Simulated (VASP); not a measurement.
# Be2Ag (Fd-3m) in VASP: notebook

Runs on Be2Ag. Level: r2SCAN. Tasks: single point, relaxation of cell and atoms.

All numbers are computed with VASP 6.6.1; they aren't measurements. Logs are shortened: lines on timing, memory, paths and dates and some standing lists are left out, and cuts for length are marked.

## 1. The cell of the first run

It takes space group Fd-3m (No. 227, cubic). Conventional cell: a = 6.466 Å, b = 6.466 Å, c = 6.466 Å, α = 90.00°, β = 90.00°, γ = 90.00°. Within 3.0 Å of Be (site symmetry -3m) lie 6 Be at 2.29 Å and 6 Ag at 2.68 Å. Within 3.5 Å of Ag (site symmetry -43m) lie 12 Be at 2.68 Å and 4 Ag at 2.80 Å.

## 2. Single point, r2SCAN

The input, POSCAR:

```
Be2Ag
1.0
    0.0000000000      3.2329945300      3.2329945300
    3.2329945300      0.0000000000      3.2329945300
    3.2329945300      3.2329945300      0.0000000000
Be Ag
4 2
Direct
    0.6250000000      0.6250000000      0.6250000000
    0.1250000000      0.6250000000      0.6250000000
    0.6250000000      0.6250000000      0.1250000000
    0.6250000000      0.1250000000      0.6250000000
    0.0000000000      0.0000000000      0.0000000000
    0.2500000000      0.2500000000      0.2500000000
```

The input, INCAR.step1:

```
  ALGO = Normal
  EDIFF = 1E-4
  ENCUT = 520
  GGA = PE
  ISMEAR = -1
  LASPH = T
  LCHARG = F
  LREAL = F
  LWAVE = T
  NBANDS = 24
  NELM = 80
  PREC = Accurate
  SIGMA = 0.1
```

The input, INCAR.step2:

```
  ALGO = Normal
  EDIFF = 1E-6
  ENCUT = 520
  ISIF = 2
  ISMEAR = -1
  ISTART = 1
  LASPH = T
  LCHARG = F
  LMIXTAU = T
  LREAL = F
  LWAVE = F
  METAGGA = R2SCAN
  NBANDS = 24
  NELM = 80
  PREC = Accurate
  SIGMA = 0.1
```

The input, KPOINTS:

```
k-points
0
Gamma
  9 9 9
```

Potentials or basis: VASP PAW PBE potentials, release 64 (Be, Ag).

The run is started by

```sh
> cat potpaw_PBE.64/Be/POTCAR potpaw_PBE.64/Ag/POTCAR > POTCAR
> cp INCAR.step1 INCAR
> mpirun -np 1 vasp_std > vasp.out
> cp INCAR.step2 INCAR
> mpirun -np 1 vasp_std > vasp.out
```

OUTCAR:

```text
EDIFF = 1E-6
   ENCUT = 520
   ISIF = 2
   ISMEAR = -1
   ISTART = 1
   LASPH = T
   LREAL = F
   METAGGA = R2SCAN
   NELM = 80
   PREC = Accurate

 ion  position               nearest neighbor table
   1  0.625  0.625  0.625-   2 2.29   3 2.29   4 2.29   3 2.29   4 2.29   2 2.29   6 2.68   5 2.68
                             6 2.68   5 2.68   6 2.68   5 2.68
   2  0.125  0.625  0.625-   1 2.29   3 2.29   4 2.29   1 2.29   3 2.29   4 2.29   5 2.68   6 2.68
                             5 2.68   6 2.68   6 2.68   5 2.68
   3  0.625  0.625  0.125-   1 2.29   1 2.29   2 2.29   4 2.29   4 2.29   2 2.29   6 2.68   5 2.68
                             6 2.68   5 2.68   6 2.68   5 2.68
   4  0.625  0.125  0.625-   1 2.29   3 2.29   1 2.29   2 2.29   3 2.29   2 2.29   6 2.68   5 2.68
                             6 2.68   5 2.68   6 2.68   5 2.68
   5  0.000  0.000  0.000-   1 2.68   3 2.68   4 2.68   1 2.68   2 2.68   3 2.68   2 2.68   4 2.68
                             1 2.68   2 2.68   3 2.68   4 2.68   6 2.80   6 2.80   6 2.80   6 2.80
   6  0.250  0.250  0.250-   2 2.68   4 2.68   1 2.68   2 2.68   3 2.68   1 2.68   3 2.68   4 2.68
                             2 2.68   3 2.68   4 2.68   1 2.68   5 2.80   5 2.80   5 2.80   5 2.80

  LATTYP: Found a face centered cubic cell.
 ALAT       =     6.4659890600

  Lattice vectors:

 A1 = (   0.0000000000,   3.2329945300,   3.2329945300)
 A2 = (   3.2329945300,   0.0000000000,   3.2329945300)
 A3 = (   3.2329945300,   3.2329945300,   0.0000000000)

Analysis of symmetry for initial positions (statically):
=====================================================================
 Subroutine PRICEL returns:
 Original cell was already a primitive cell.

 Routine SETGRP: Setting up the symmetry group for a
 face centered cubic supercell.

 Subroutine GETGRP returns: Found 48 space group operations
 (whereof 24 operations were pure point group operations)
 out of a pool of 48 trial point group operations.

The static configuration has the point symmetry T_d .
 The point group associated with its full space group is O_h .

Analysis of symmetry for dynamics (positions and initial velocities):
=====================================================================
 Subroutine PRICEL returns:
 Original cell was already a primitive cell.

 Routine SETGRP: Setting up the symmetry group for a
 face centered cubic supercell.

 Subroutine GETGRP returns: Found 48 space group operations
 (whereof 24 operations were pure point group operations)
 out of a pool of 48 trial point group operations.

The dynamic configuration has the point symmetry T_d .
[... 113 lines left out ...]
   NFREE  =      0    steps in history (QN), initial steepest desc. (CG)
   ISIF   =      2    stress and relaxation
   ISYM   =      2    0-nonsym 1-usesym 2-fastsym
   POTIM  = 0.5000    time-step for ionic-motion
   TEBEG  =    0.0;   TEEND  =   0.0 temperature during run
   PSTRESS=    0.0 pullay stress
   NELECT =      30.0000    total number of electrons
   NUPDOWN=      -1.0000    fix difference up-down
   EMIN   =  10.00;   EMAX   =-10.00  energy-range for DOS
   EFERMI =   0.00;   METHOD = LEGACY
   ISMEAR =    -1;   SIGMA  =   0.10  broadening in eV -4-tet -1-fermi 0-gaus
   EFERMI_NEDOS =   21; number of points for ismear=-14 and -15
   IALGO  =     38    algorithm
   IMIX   =      4    mixing-type and parameters
     AMIX     =   0.40;   BMIX     =  1.00
     AMIX_MAG =   1.60;   BMIX_MAG =  1.00
  volume/ion in A,a.u.               =      11.26        76.01
  Fermi-wavevector in a.u.,A,eV,Ry     =   1.248821  2.359930 21.219027  1.559555
  Thomas-Fermi vector in A             =   2.382890
   LORBIT       =      0    0 simple, 1 ext, 2 COOP (PROOUT), +10 PAW based schemes
   METAGGA = R2SCAN    functional components
   LHFCALC =     F    Hartree Fock is set to
   AEXX    =    0.0000 exact exchange contribution
   IVDW    =     0    specifies the selected vdW correction
   LEPSILON=     F    determine dielectric tensor
   LRPA    =     F    only Hartree local field effects (RPA)
 non-spin polarized calculation
  energy-cutoff  :      520.00
  volume of cell :       67.58
 maximum number of plane-waves:      1853
 NGX is ok and might be reduce to    36
   NGX = 17   NGY = 17   NGZ = 17

 number of electron      29.9999995 magnetization

 Free energy of the ion-electron system (eV)
  ---------------------------------------------------
  ext. energy  EPLUGINS =         0.00000000
  ---------------------------------------------------
  free energy    TOTEN  =       -59.90871479 eV

  energy without entropy =      -59.88210678  energy(sigma->0) =      -59.89541078

 E-fermi :   7.6751     XC(G=0): -12.2549

 val. band max:        7.6393540055   @ k =   0.4444   0.3333   0.1111
 cond. band min:       7.7380084697   @ k =   0.1111   0.1111   0.0000
 fundamental gap:      0.0986544641
 Fermi energy:         7.6750680246

 k-point     1 :       0.0000    0.0000    0.0000
  band No.  band energies     occupation
      1      -2.6746      2.00000
      2       0.8899      2.00000
      3       0.8899      2.00000
      4       1.3913      2.00000
      5       1.3913      2.00000
      6       1.3913      2.00000
[... 637 lines left out ...]
     23      17.6806      0.00000
     24      18.6114      0.00000

 [... further k-points ...]

------------------------ aborting loop because EDIFF is reached ----------------------------------------

  FORCE on cell =-STRESS in cart. coord.  units (eV):
  Direction    XX          YY          ZZ          XY          YZ          ZX
  --------------------------------------------------------------------------------------
  -------------------------------------------------------------------------------------
  Total       -1.9872844     -1.9872844     -1.9872844     -0.0000000      0.0000000      0.0000000
  in kB      -47.1113673    -47.1113673    -47.1113673     -0.0000000      0.0000000      0.0000000
  external PRESSURE =     -47.1113673 kB  Pullay stress =       0.0000000 kB

 VOLUME and BASIS-vectors are now :
 -----------------------------------------------------------------------------
  energy-cutoff  :      520.00
  volume of cell :       67.58
      direct lattice vectors                 reciprocal lattice vectors
     0.000000000  3.232994530  3.232994530    -0.154655381  0.154655381  0.154655381
     3.232994530  0.000000000  3.232994530     0.154655381 -0.154655381  0.154655381
     3.232994530  3.232994530  0.000000000     0.154655381  0.154655381 -0.154655381

 POSITION                                       TOTAL-FORCE (eV/Angst)
 -----------------------------------------------------------------------------------
      4.04124      4.04124      4.04124         0.000000      0.000000     -0.000000
      4.04124      2.42475      2.42475         0.000000      0.000000     -0.000000
      2.42475      2.42475      4.04124         0.000000      0.000000     -0.000000
      2.42475      4.04124      2.42475         0.000000      0.000000     -0.000000
      0.00000      0.00000      0.00000         0.000000      0.000000      0.000000
      1.61650      1.61650      1.61650        -0.000000     -0.000000     -0.000000
 -----------------------------------------------------------------------------------
    total drift:                                0.000000     -0.000000      0.000000

  FREE ENERGIE OF THE ION-ELECTRON SYSTEM (eV)
  ---------------------------------------------------
  free  energy   TOTEN  =       -59.9087147858 eV

  energy  without entropy=      -59.8821067760  energy(sigma->0) =      -59.89541078
```

OSZICAR.step1:

```text
N       E                     dE             d eps       ncg     rms          rms(c)
DAV:   1     0.136146758685E+03    0.13615E+03   -0.13771E+04  1680   0.115E+03
DAV:   2    -0.205172233137E+02   -0.15666E+03   -0.14669E+03  1928   0.253E+02
DAV:   3    -0.245936826969E+02   -0.40765E+01   -0.40349E+01  2200   0.435E+01
DAV:   4    -0.246244656084E+02   -0.30783E-01   -0.30778E-01  1768   0.449E+00
DAV:   5    -0.246248804401E+02   -0.41483E-03   -0.41482E-03  2208   0.485E-01    0.135E+01
DAV:   6    -0.208169790235E+02    0.38079E+01   -0.18065E+01  1904   0.470E+01    0.115E+01
DAV:   7    -0.204332980131E+02    0.38368E+00   -0.21189E+00  1776   0.143E+01    0.392E+00
DAV:   8    -0.203945220758E+02    0.38776E-01   -0.13280E-01  2016   0.310E+00    0.102E+00
DAV:   9    -0.203849785268E+02    0.95435E-02   -0.14181E-02  1920   0.143E+00    0.565E-02
DAV:  10    -0.203849777876E+02    0.73927E-06   -0.97685E-04  1960   0.192E-01
   1 F= -.20384978E+02 E0= -.20370705E+02  d E =-.285458E-01
```

Wall time 3.2 min (1 thread of Intel Xeon 6975P-C (Granite Rapids), shared host); peak memory 0.24 GiB.

Results:

```yaml
Free_energy: -59.9087 eV
Pressure: -4.7 GPa
Band_gap_on_the_k_mesh: zero (bands 15 and 16 overlap by 2.15 eV)
```

Caveat: the cell stands under tension; the PAW data sets were made with another functional, which shifts forces and pressure a little.

## 3. Single point, r2SCAN

This run uses another cell than the first one, of 11.48 Å³/atom.

POSCAR, as its differences from that of step 2:

```diff
@@ -2,5 +2,5 @@
 1.0
-    0.0000000000      3.2329945300      3.2329945300
-    3.2329945300      0.0000000000      3.2329945300
-    3.2329945300      3.2329945300      0.0000000000
+    0.0000000000      3.2535874100      3.2535874100
+    3.2535874100      0.0000000000      3.2535874100
+    3.2535874100      3.2535874100      0.0000000000
 Be Ag
```

The input, INCAR.step1:

```
PREC     = Accurate       # precision mode
ENCUT    = 520            # plane-wave cutoff, eV
ISMEAR   = -1             # smearing method
SIGMA    = 0.1            # smearing width, eV
LREAL    = False          # projectors in reciprocal space
LASPH    = True           # aspherical terms in the spheres
NELM     = 60             # most SCF steps
NBANDS   = 24             # bands
GGA      = PE             # functional
ALGO     = Normal         # electronic algorithm
EDIFF    = 1E-4           # SCF threshold, eV
LWAVE    = True           # write WAVECAR
LCHARG   = False          # write CHGCAR
```

The input, INCAR.step2:

```
PREC     = Accurate       # precision mode
ENCUT    = 520            # plane-wave cutoff, eV
EDIFF    = 1E-6           # SCF threshold, eV
ISMEAR   = -1             # smearing method
SIGMA    = 0.1            # smearing width, eV
LREAL    = False          # projectors in reciprocal space
LASPH    = True           # aspherical terms in the spheres
NELM     = 60             # most SCF steps
ALGO     = Normal         # electronic algorithm
ISIF     = 2              # what is computed and relaxed
LWAVE    = False          # write WAVECAR
LCHARG   = False          # write CHGCAR
METAGGA  = R2SCAN         # meta-GGA
LMIXTAU  = True         
NBANDS   = 24             # bands
ISTART   = 1
```

The input, KPOINTS:

```
regular mesh
0
Gamma
  9 9 9
```

Potentials or basis: VASP PAW PBE potentials, release 64 (Be, Ag).

The run is started by

```sh
> cat potpaw_PBE.64/Be/POTCAR potpaw_PBE.64/Ag/POTCAR > POTCAR
> cp INCAR.step1 INCAR
> mpirun -np 1 vasp_std > vasp.out
> cp INCAR.step2 INCAR
> mpirun -np 1 vasp_std > vasp.out
```

Wall time 3.5 min (1 thread of Intel Xeon 6975P-C (Granite Rapids), shared host); peak memory 0.23 GiB.

Results (log left out):

```yaml
Free_energy: -59.8623 eV
Pressure: -6.8 GPa
Band_gap_on_the_k_mesh: zero (bands 15 and 16 overlap by 2.13 eV)
```

Levels at points of the mesh, in eV from the Fermi level:
```
           k point  band 12  band 13  band 14  band 15  band 16  band 17  band 18  band 19
(0.00, 0.00, 0.00)    -3.32     0.37     0.37     0.37     2.75     3.17     3.17     3.17
```

Caveat: the cell stands under tension; the PAW data sets were made with another functional, which shifts forces and pressure a little.

(Continued in part 2 of 2.)

The gap in the log of VASP goes by the Fermi energy; the results here count the filled bands.